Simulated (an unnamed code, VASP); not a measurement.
# Cross-check of ZrSe2 between VASP and the unnamed code, part 2 of 2

One calculation is typed for both programs; each brings its own data sets. How far apart do they land? The cell is taken from a series of runs on this material, whose earlier steps may have relaxed, scaled, displaced or heated it; both programs get it as it stands.

VASP 6.6.1 and the unnamed code.

So far: Starting point; VASP: relaxation of cell and atoms, PBEsol.

**3. The unnamed code: relaxation of cell and atoms, PBEsol**

Level of this step: the unnamed code beside VASP: Kohn-Sham DFT, plane waves, PBEsol (unnamed code).

The unnamed code runs on its default PAW (the set named soft_2) files.

The same cell, functional, mesh and smearing now go to the unnamed code, which takes its cutoff from its data sets.

The input, input.yaml:

```yaml
crystal:
  lattice:
    - [3.7291023838, 0.0, 0.0]
    - [-1.8645511919, 3.2294973977, 0.0]
    - [0.0, 0.0, 6.1356750985]
  atoms:
    - { symbol: Zr, position: [0.0, 0.0, 0.0] }
    - { symbol: Se, position: [0.6666666667, 0.3333333333, 0.7412352238] }
    - { symbol: Se, position: [0.3333333333, 0.6666666667, 0.2587647762] }
kpoints:
  mp_grid: { grid: [12, 12, 6] }
hamiltonian:
  xc: pbesol
scf:
  occupations: { method: gaussian, width: 0.01 }
output:
  forces: true
  stress: true
  eigenvalues: true
relax:
  adjacent_minimum: "off"
  f_tol: 0.005
  max_steps: 80
  cell: { stress_tol: 0.05 }
```

Launch:

```console
$ dft run input.yaml --threads 4 --pin off --max-ram 14336MiB --backend cpu --events-out ev --progress --plain --runs-dir out
```

Numbers of over 12 decimals in the logs are rounded to 6 here.

What it wrote:

```text
Engine: dft, aarch64-unknown-linux-gnu
Pseudopotentials: kind: paw
Pseudopotential: Zr, paw, valence charge 12, recommended cutoff 420 eV (normal), Zr.paw
Pseudopotential: Se, paw, valence charge 16, recommended cutoff 420 eV (normal), Se.paw
Functional definition: PBEsol
  exchange = pbesol_x
  correlation = pbesol_c
Crystal: 3 atoms, lattice volume = 73.893 Å³
Basis set: ecut = 420 eV, 1449 PW (Γ), exchange–correlation on 50×50×90 points (8 copies of the dense FFT grid, shifted against one another)
Bands: 27, of which v1, the nominal top of the filled ones, is band 22 counted from 1 (21 counted from 0)
Symmetry: 12 space group operations
Space group: P-3m1 (ITA 164), of the structure as read, at distance tolerance 4.2e-5 Å
k-points: 100 of 864
Non-local potential: Zr, projectors of the file, l = 0: 3, l = 1: 2, l = 2: 2, l = 3: 2
Non-local potential: Se, projectors of the file, l = 0: 2, l = 1: 2, l = 2: 3, l = 3: 1
PAW form: soft (Blöchl's): semilocal exchange-correlation on the pseudo side does not see the compensation charge
PAW frozen core: Zr, regenerated for the run's functional, and the local potential with it (the file was generated under x = pbe(κ = 0.804, μ = 0.219515), c = pbe(β = 0.066725))
PAW frozen core: Se, regenerated for the run's functional, and the local potential with it (the file was generated under x = pbe(κ = 0.804, μ = 0.219515), c = pbe(β = 0.066725))
PAW one-centre angular grid: Zr, 590 points (default); XC on 64 Gauss nodes
PAW one-centre angular grid: Se, 590 points (default); XC on 64 Gauss nodes
Initial density: superposition of atomic densities (neutral atoms: chi_scale 0, normalization atom), corrected by the library's trained network
Initial wavefunctions: pseudopotential atomic-orbital guess
Functional: x = pbesol(κ = 0.804, μ = 0.123457), c = pbesol(β = 0.046)
SCF iter   1: F=—  HF=-14981.085864 eV  |F-HF|=—  |Δ(HF+E_count)|=         —  Δρ=2.34e-3  dr2=4.66e-3  ethr=1.77e-3  ⟨swp⟩=6.1  Hψ=10475  notcnv=0
preconditioner: auto → Resta (q_TF=auto, 2.502 Å⁻¹)  ε∞=5.7  [insulator: Δε(μ)=0.070 eV  Ē_g=8.001 eV  σ=0.010 eV  W_gap=1.00  n_scr=22 (ndim 8)  ℏωp=17.3 eV  f_vac=0.040  D(μ)=0.00/eV (n_scr^D=0)  ε∞_Penn≈5.7]
SCF iter   2: F=—  HF=-14981.084869 eV  |F-HF|=—  |Δ(HF+E_count)|=   9.94e-4  Δρ=1.27e-3  dr2=1.05e-3  ethr=1.06e-5  ⟨swp⟩=2.1  Hψ=5971  notcnv=0  defer=99
SCF iter   3: F=—  HF=-14981.084915 eV  |F-HF|=—  |Δ(HF+E_count)|=   4.57e-5  Δρ=5.93e-4  dr2=2.82e-4  ethr=2.38e-6  ⟨swp⟩=2.4  Hψ=3866  notcnv=0  defer=99
SCF iter   4: F=—  HF=-14981.084963 eV  |F-HF|=—  |Δ(HF+E_count)|=   4.84e-5  Δρ=1.11e-4  dr2=1.74e-5  ethr=6.42e-7  ⟨swp⟩=2.0  Hψ=3792  notcnv=0  defer=99
SCF iter   5: F=—  HF=-14981.084966 eV  |F-HF|=—  |Δ(HF+E_count)|=   2.41e-6  Δρ=3.87e-5  dr2=1.16e-6  ethr=3.95e-8  ⟨swp⟩=2.0  Hψ=3456  notcnv=0  defer=99
SCF iter   6: F=—  HF=-14981.084967 eV  |F-HF|=—  |Δ(HF+E_count)|=   1.49e-6  Δρ=1.40e-5  dr2=1.82e-7  ethr=2.63e-9  ⟨swp⟩=2.0  Hψ=4727  notcnv=0  defer=99
SCF iter   7: F=-14981.084968 eV  HF=-14981.084968 eV  |F-HF|=3.95e-9  |Δ(HF+E_count)|=   2.99e-7  Δρ=2.74e-6  dr2=1.14e-8  ethr=2.27e-10  ⟨swp⟩=7.1  Hψ=10571  notcnv=0
SCF 1 converged in 7 iterations: F = -14981.084968 eV  dr2 = 1.14e-8
  greatest PAW one-centre occupation: 1.000 electrons in one spin orbital (limit 2), on the Se atom at site 2 (counted from 0), in its partial waves of l = 2
relax step   1: F+E_penalty+E_count = -14981.08496757 eV  Δ(F+E_penalty+E_count) = +0.000e0 eV  max|allowed force component| = 2.050e-3 eV/Å  Δτ_max = 0.0000 Å  P = +0.002 GPa  Ω = 73.893 Å³  (7 SCF iters, dr2 threshold 1.00e-7 eV, accepted)
Initial density: handed on by an earlier stage of this run
Initial wavefunctions: pseudopotential atomic-orbital guess (no wavefunctions were taken with the density)
iter 1 solved again at ethr=6.07e-8 eV; its pass at ethr=3.10e-3 eV (dr2=2.67e-5 eV) is discarded
SCF iter   1: F=—  HF=-14981.084972 eV  |F-HF|=—  |Δ(HF+E_count)|=         —  Δρ=2.72e-6  dr2=1.25e-8  ethr=6.07e-8  ⟨swp⟩=3.2  Hψ=18422  notcnv=0
preconditioner: auto → Resta (q_TF=auto, 2.502 Å⁻¹)  ε∞=5.7  [insulator: Δε(μ)=0.089 eV  Ē_g=8.010 eV  σ=0.010 eV  W_gap=1.00  n_scr=22 (ndim 8)  ℏωp=17.3 eV  f_vac=0.035  D(μ)=0.00/eV (n_scr^D=0)  ε∞_Penn≈5.7]
SCF iter   2: F=—  HF=-14981.084968 eV  |F-HF|=—  |Δ(HF+E_count)|=   4.52e-6  Δρ=1.90e-6  dr2=4.27e-9  ethr=2.84e-11  ⟨swp⟩=3.6  Hψ=5597  notcnv=0
SCF iter   3: F=—  HF=-14981.084968 eV  |F-HF|=—  |Δ(HF+E_count)|=   3.90e-9  Δρ=1.08e-6  dr2=1.79e-9  ethr=9.70e-12  ⟨swp⟩=2.0  Hψ=3104  notcnv=0
SCF iter   4: F=—  HF=-14981.084968 eV  |F-HF|=—  |Δ(HF+E_count)|=   2.19e-9  Δρ=2.56e-7  dr2=7.99e-11  ethr=4.07e-12  ⟨swp⟩=2.0  Hψ=3392  notcnv=0
SCF iter   5: F=-14981.084968 eV  HF=-14981.084968 eV  |F-HF|=0.00e0  |Δ(HF+E_count)|=  8.73e-11  Δρ=8.15e-8  dr2=7.45e-12  ethr=1.00e-12  ⟨swp⟩=5.2  Hψ=11790  notcnv=0
SCF 2 converged in 5 iterations: F = -14981.084968 eV  dr2 = 7.45e-12
relax step   2: F+E_penalty+E_count = -14981.08496758 eV  Δ(F+E_penalty+E_count) = -5.875e-9 eV  max|allowed force component| = 2.007e-3 eV/Å  Δτ_max = 0.0000 Å  P = +0.002 GPa  Ω = 73.893 Å³  stress off target by 4.43e-3 GPa  SCF on the basis re-selected at this cell (its energy is not comparable with the rows above)  (5 SCF iters)
basis re-selected at this cell: Δ(F+E_penalty+E_count) = -5.875e-9 eV, ΔP = -0.000 GPa vs the last step (what re-selecting the basis moved, of the pressure what is left beyond the Pulay correction that the steps carried, after the strain that the cell walked since its last selection, with what the two solves' SCF thresholds leave and, on support functions, any second-order correction that the steps lacked; it is no m [...]
SCF converged after 5 iterations
Free energy (F): -14981.084968 eV
Harris-Foulkes:  -14981.084968 eV  (|F-HF|=0.00e0)
Internal energy: -14981.084968 eV  (E = F + TS)
E sigma→0 (E₀):  -14981.084968 eV
Fermi energy:    9.366068 eV
--- Per-component energies (eV) ---
  E_band       = -875.846201
  E_kinetic    = 571.018612
  E_local      = -5700.577148  (includes V_loc(G=0)·N_el)
  E_nonlocal   = -1106.081909
  E_hartree    = 2695.940481
  E_xc         = -368.319651
  E_vxc        = -388.039801  (∫ρ·V_xc dr)
  E_paw        = -6634.575433  (= ΣΔE_a)
  E_vpaw       = 355.954101  (= ΣTr[D̂ρ^β])
  E_aug_tail   = -0.001162  (compensation charges beyond the density's cutoff)
  E_ewald      = -4440.671379
  E_core_change = 2.182621  (= ΣΔE_core)
  E_smearing   = -0.000000  (= −TS)
  E_closure    = 0.000000  (closes the sum)
  Σ components = -14981.084968   (vs F -14981.084968, Δ=0.00e0)
--- Forces (eV/Å), atoms counted from 1 ---
  atom   1  Zr    -0.00000000     0.00000000     0.00000000
  atom   2  Se     0.00000000    -0.00000000     0.00200688
  atom   3  Se    -0.00000000     0.00000000    -0.00200688
  max |Σ_I F_I| component: 9.25e-18 eV/Å
--- Stress (GPa, compression-positive) ---
        0.001113       0.000000       0.000000
        0.000000       0.001113      -0.000000
        0.000000      -0.000000       0.004426
  P = ⅓ Tr σ = 0.0022 GPa (0.022 kbar)
--- Band table (eV; the first three rows and the last of 100) ---
  k-point 0: bands = [... 18 lower, 6.6446, 9.2942, 9.3220, 9.3220, 10.3389, 10.3389, 10.6359, 13.5192, ... 1 higher]
  k-point 1: bands = [... 18 lower, 6.6594, 8.6550, 9.2664, 9.2664, 10.3307, 10.3307, 10.8975, 13.6345, ... 1 higher]
  k-point 2: bands = [... 18 lower, 6.6901, 7.5809, 9.1589, 9.1589, 10.3139, 10.3139, 11.1060, 13.8748, ... 1 higher]
  k-point 99: bands = [... 18 lower, 5.8485, 6.6854, 7.1638, 7.1638, 11.1740, 11.3832, 11.3832, 14.3385, ... 1 higher]
--- Relaxed structure (1 steps of the walk, 1 accepted, 1 SCFs on fresh bases) ---
  F+E_penalty+E_count = -14981.08496758 eV   max|allowed force component| = 2.007e-3 eV/Å   (the final SCF, on the basis selected at the relaxed cell)
  cell:  # Å, volume = 73.8927 Å³
    - [3.729102, 0.0, 0.0]
    - [-1.864551, 3.229497, 0.0]
    - [0.0, 0.0, 6.1356750985]
  atoms:
    - { symbol: Zr, position: [0.0, 0.0, 0.0] }
    - { symbol: Se, position: [0.666667, 0.333333, 0.7412352238] }
    - { symbol: Se, position: [0.333333, 0.666667, 0.258765] }
```

Run time: 6.5 s. Hardware: 4 threads of Arm Neoverse V1, shared host; peak memory 0.5 GiB.

**4. Side by side**

Known differences besides the potentials themselves: the data sets hold 44 valence electrons in the unnamed code (on its default PAW (the set named soft_2) files) and 24 in VASP; the cutoff is 420 eV in the unnamed code and 500 eV in VASP; the unnamed code makes its cores anew for this functional, VASP keeps those of its PBE data sets; the unnamed code adds a Pulay correction to the stress that steers its cell, VASP none. Total energies have different zeros and are not compared.

Compared:

```tsv
quantity	unnamed code	VASP	difference
volume (Å³)	73.89	74.02	-0.17 %
edge a after relaxation, in the typed setting (Å)	3.729	3.731	-0.06 %
edge c after relaxation, in the typed setting (Å)	6.136	6.139	-0.06 %
```

**5. Outcome**

| Quantity | Value |
| --- | --- |
| difference in volume (relaxation of cell and atoms, PBEsol) | -0.17 % |

The difference in volume is -0.17 % (relaxation of cell and atoms, PBEsol), within the 1.2 % picked in this series as the mark of a large difference, as far as the stopping tolerances let one tell. The data sets hold unlike numbers of valence electrons (44 in the unnamed code and 24 in VASP), so part of the differences may come from the potentials. Such differences can come from data sets, numerical settings and the points named under the comparisons, not from the functional's error against experiment.

[Lines on the potential files, build, host, timing and source positions are cut from VASP's logs without a mark.]

[Logs are printed without paths, hosts, clocks, repeated set-up lines and the standing remarks that a program may print on its own settings, such as how far it seeks lower states.]

[Hosts, paths, dates, database ids (printed as entryN), source tags and the programs' standing remarks are cut or masked in the printed files.]

[VASP runs that did not converge can be left out without a line of their own.]
